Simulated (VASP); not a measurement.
# LaSbTe: structure and properties in VASP, part 3 of 5

Wanted: the relaxed cell of LaSbTe and its properties. The start is a computed cell from the Materials Project.

VASP 6.6.1; r2SCAN; plane waves and PAW (La, Sb, Te).

Still holding for the runs below: The k-mesh is coarse for a metal.

So far. Step 3 (Density, ELF and potential (r2SCAN)): In this run the pressure is 0.02 GPa, small enough to go on. Step 4 (Bands along the symmetry lines (r2SCAN)): There is no gap at this level. The relaxed cell has a = 4.438, c = 9.635 Å (conventional setting).

## Step 5: Total and projected DOS (r2SCAN)

Here the states are counted by energy and projected on the atoms. The mesh is finer than in the run before.

The input, INCAR:

```
SYSTEM = LaSbTe
PREC = Accurate
ENCUT = 400
EDIFF = 1E-06
NELM = 100
ISMEAR = -5
SIGMA = 0.05
LREAL = .FALSE.
ALGO = Normal
METAGGA = R2SCAN
LASPH = .TRUE.
NBANDS = 38
LORBIT = 11
LWAVE = .FALSE.
LCHARG = .FALSE.
KPAR = 4
NEDOS = 2001
```

The input, POSCAR:

```
LaSbTe
1.0
    4.4380951360      0.0000000000      0.0000000000
    0.0000000000      4.4380951360      0.0000000000
    0.0000000000      0.0000000000      9.6346655253
La Sb Te
2 2 2
Direct
    0.0000000000      0.5000000000      0.7229641278
    0.5000000000      0.0000000000      0.2770358722
    0.0000000000      0.0000000000      0.0000000000
    0.5000000000      0.5000000000      0.0000000000
    0.0000000000      0.5000000000      0.3714674415
    0.5000000000      0.0000000000      0.6285325585
```

The input, KPOINTS:

```
Automatic mesh
0
Gamma
7 7 3
0 0 0
```

The projector-augmented-wave data sets are La, Sb and Te (PBE family, release 64).

Started as:

```console
$ mpirun -np 4 vasp_std
```

Log:

```text
[... set-up lines as in an earlier step ...]
 entering main loop
       N       E                     dE             d eps       ncg     rms          rms(c)
DAV:   1     0.264139749454E+03    0.26414E+03   -0.13061E+04  1520   0.110E+03
DAV:   2    -0.101830050599E+03   -0.36597E+03   -0.33517E+03  1788   0.244E+02
DAV:   3    -0.172733704160E+03   -0.70904E+02   -0.66085E+02  2010   0.124E+02
DAV:   4    -0.179149490400E+03   -0.64158E+01   -0.63717E+01  2890   0.388E+01
DAV:   5    -0.179622525062E+03   -0.47303E+00   -0.47224E+00  2832   0.905E+00    0.702E+00
DAV:   6    -0.170461178901E+03    0.91613E+01   -0.40244E+00  2652   0.825E+00    0.479E+00
DAV:   7    -0.170582967705E+03   -0.12179E+00   -0.91465E-01  2920   0.424E+00    0.216E+00
DAV:   8    -0.170608359855E+03   -0.25392E-01   -0.94700E-02  2776   0.143E+00    0.961E-01
DAV:   9    -0.170596000028E+03    0.12360E-01   -0.33284E-02  2960   0.845E-01    0.243E-01
DAV:  10    -0.170597663503E+03   -0.16635E-02   -0.32697E-03  2474   0.283E-01    0.143E-01
DAV:  11    -0.170598394874E+03   -0.73137E-03   -0.48339E-04  2984   0.980E-02    0.704E-02
DAV:  12    -0.170598280624E+03    0.11425E-03   -0.22334E-04  2770   0.595E-02    0.243E-02
DAV:  13    -0.170598517854E+03   -0.23723E-03   -0.86256E-05  3000   0.339E-02    0.102E-02
DAV:  14    -0.170598436700E+03    0.81154E-04   -0.12299E-05  2928   0.137E-02    0.583E-03
DAV:  15    -0.170598421499E+03    0.15201E-04   -0.20521E-06  2000   0.633E-03    0.213E-03
DAV:  16    -0.170598401533E+03    0.19966E-04   -0.40402E-07  1290   0.446E-03    0.113E-03
DAV:  17    -0.170598401273E+03    0.25959E-06   -0.23089E-07  1206   0.392E-03
   1 F= -.17059840E+03 E0= -.17059840E+03  d E =0.000000E+00
 -----------------------------------------------------------------------------
|                                                                             |
|           W    W    AA    RRRRR   N    N  II  N    N   GGGG   !!!           |
|           W    W   A  A   R    R  NN   N  II  NN   N  G    G  !!!           |
|           W    W  A    A  R    R  N N  N  II  N N  N  G       !!!           |
|           W WW W  AAAAAA  RRRRR   N  N N  II  N  N N  G  GGG   !            |
|           WW  WW  A    A  R   R   N   NN  II  N   NN  G    G                |
|           W    W  A    A  R    R  N    N  II  N    N   GGGG   !!!           |
|                                                                             |
|     Tetrahedron method does not include variations of the Fermi             |
|     occupations, so forces and stress will be inaccurate. We suggest        |
|     using a different smearing scheme ISMEAR = 1 or 2 for metals in         |
|     relaxations.                                                            |
|                                                                             |
 -----------------------------------------------------------------------------
```

Elapsed: 2.3 min, on 4 MPI ranks of Intel Xeon Platinum 8259CL at 2.50GHz (Skylake/Cascade Lake), shared host; peak memory 1.2 GiB.

From OUTCAR (step 5):

```text
   k-points           NKPTS =     20   k-points in BZ     NKDIM =     20   number of bands    NBANDS=     38

   NELECT =      44.0000    total number of electrons

 E-fermi :   7.0655

 k-point     1 :       0.0000    0.0000    0.0000
  band No.  band energies     occupation
    ...
     18       5.3743      2.00000
     19       6.4203      2.00000
     20       6.5461      2.00000
     21       6.5461      2.00000
     22       7.1895      0.88772
     23       7.7651      0.00000
     24       9.1404      0.00000
     25       9.3168      0.00000
     26       9.4212      0.00000
     27       9.4212      0.00000
    ...

  Total       -1.0356450     -1.0356450      1.0447748      0.0000000      0.0000000     -0.0000000
  in kB       -8.7436270     -8.7436270      8.8207070      0.0000000      0.0000000     -0.0000000
  external PRESSURE =      -2.8888490 kB  Pullay stress =       0.0000000 kB

 POSITION                                       TOTAL-FORCE (eV/Angst)
 -----------------------------------------------------------------------------------
      0.00000      2.21905      6.96552         0.000000      0.000000     -0.167299
      2.21905      0.00000      2.66915         0.000000     -0.000000      0.167299
      0.00000      0.00000      0.00000         0.000000      0.000000      0.000000
      2.21905      2.21905      0.00000        -0.000000     -0.000000      0.000000
      0.00000      2.21905      3.57896         0.000000     -0.000000      0.014691
      2.21905      0.00000      6.05570         0.000000      0.000000     -0.014691
 -----------------------------------------------------------------------------------
    total drift:                                0.000000      0.000000      0.000000

  FREE ENERGIE OF THE ION-ELECTRON SYSTEM (eV)
  ---------------------------------------------------
  free  energy   TOTEN  =      -170.5984012733 eV

  energy  without entropy=     -170.5984012733  energy(sigma->0) =     -170.59840127

[... 7 parts as in an earlier step ...]

[... 9 further parts left out ...]
```

On this mesh force components of up to 0.17 eV/Å appear, so the relaxed positions are not converged with the sampling. With tetrahedra the forces and stress of a metal are not exact derivatives of the energy.

Numbers from this step:

```
SCF cycles             : 17
irreducible k-points   : 20
free energy (TOTEN)    : -170.5984 eV
Fermi energy           : 7.066 eV
pressure               : -0.2889 GPa
DOS at the Fermi level : 0.9021 states/eV/cell
```

The density of states has structure finer than the step of the table below, so its rows give means over 0.5 eV, whole bins alone (the curve runs from -12.0 to 2.53 eV). Peaks (eV: height): total -10.45: 10.4, -8.79: 5.46, -1.84: 10.7; Te p -3.13: 1.42, -2.58: 1.16, -2.02: 1.86, -1.84: 2.87; Sb p -3.62: 0.838, -2.27: 0.755, -1.84: 0.767, -1.34: 0.973; Sb s -9.90: 1.20, -8.97: 1.14, -8.79: 3.05.

States under -12.0 eV and over 2.5 eV are left out. Table of density of states by energy, zero at the Fermi level; means over each step; values in states/eV/cell:

```tsv
energy (eV)	total	La f	Te p	Sb p	Sb s	Te s
-11.5	0.307	0	2.2e-4	7.1e-4	0.0980	0.0617
-11.0	1.22	1.6e-4	0.00113	0.00516	0.278	0.395
-10.5	6.20	0.00639	0.00398	0.0127	0.443	3.46
-10.0	3.23	0.00383	0.00144	0.0276	0.692	1.26
-9.5	0.806	4.0e-4	2.3e-4	0.0131	0.400	0.0301
-9.0	1.52	0.00140	5.2e-4	0.0326	0.817	0.00231
-8.5	1.02	0.00118	2.2e-4	0.0257	0.555	6.2e-4
-8.0	0.668	8.0e-4	1.4e-4	0.0220	0.367	2.3e-4
-7.5	0.450	8.0e-4	0	0.0157	0.255	0
-7.0	0.350	5.7e-4	0	0.0114	0.206	0
-6.5	0.225	4.7e-4	0	0.00503	0.141	0
-6.0	0.0178	4.3e-5	0	3.0e-4	0.0114	0
-5.5	0	0	0	0	0	0
-5.0	0.0588	9.3e-5	0.00103	0.0173	1.1e-4	1.7e-4
-4.5	0.766	0.00148	0.0224	0.213	0.00976	0.00195
-4.0	1.22	0.00266	0.119	0.250	0.0168	0.00255
-3.5	4.24	0.0118	0.763	0.501	0.0398	0.0202
-3.0	4.94	0.0174	1.05	0.523	0.0323	0.0176
-2.5	4.48	0.0290	0.981	0.498	0.0408	0.0197
-2.0	6.88	0.0654	1.83	0.518	0.0341	0.0137
-1.5	7.48	0.101	1.82	0.775	0.0707	0.00843
-1.0	5.45	0.136	1.14	0.728	0.0413	0.00672
-0.5	3.72	0.137	0.743	0.562	0.0571	0.00723
0.0	1.13	0.0523	0.200	0.213	0.0247	0.00183
0.5	0.817	0.0638	0.0171	0.219	0.0358	4.3e-4
1.0	1.56	0.168	0.0334	0.316	0.0625	0.00129
1.5	1.29	0.283	0.0289	0.182	0.0445	0.00196
2.0	4.02	1.57	0.0547	0.223	0.0457	0.00715
```

Force by atom:

```tsv
atom	x (eV/Å)	y (eV/Å)	z (eV/Å)	size
La1	0.000	0.000	-0.167	0.167
La2	0.000	0.000	0.167	0.167
Sb3	0.000	0.000	0.000	0.000
Sb4	0.000	0.000	0.000	0.000
Te5	0.000	0.000	0.015	0.015
Te6	0.000	0.000	-0.015	0.015
```

The finer mesh and the other smearing move the Fermi level by -0.04 eV from the 5×5×2 run, a small shift, which tests the Fermi level alone. Of the states within 0.3 eV of the Fermi level, the largest shares in the PAW spheres are Te p 18 % and Sb p 18 %. The rest lies in smaller channels or between the spheres.

(Continued in part 4 of 5.)

[Lines on the potential files, build, host, timing and source positions are cut from VASP's logs without a mark.]

[Logs are printed without paths, hosts, clocks, repeated set-up lines and the standing remarks that a program may print on its own settings, such as how far it seeks lower states.]

[Hosts, paths, dates, database ids (printed as entryN), source tags and the programs' standing remarks are cut or masked in the printed files.]

[A measured line is paired with the nearest computed mode of its activity, which favours agreement.]

[In band tables of VASP the shares of atoms and orbitals are scaled to a sum of 1 inside the atoms' spheres.]
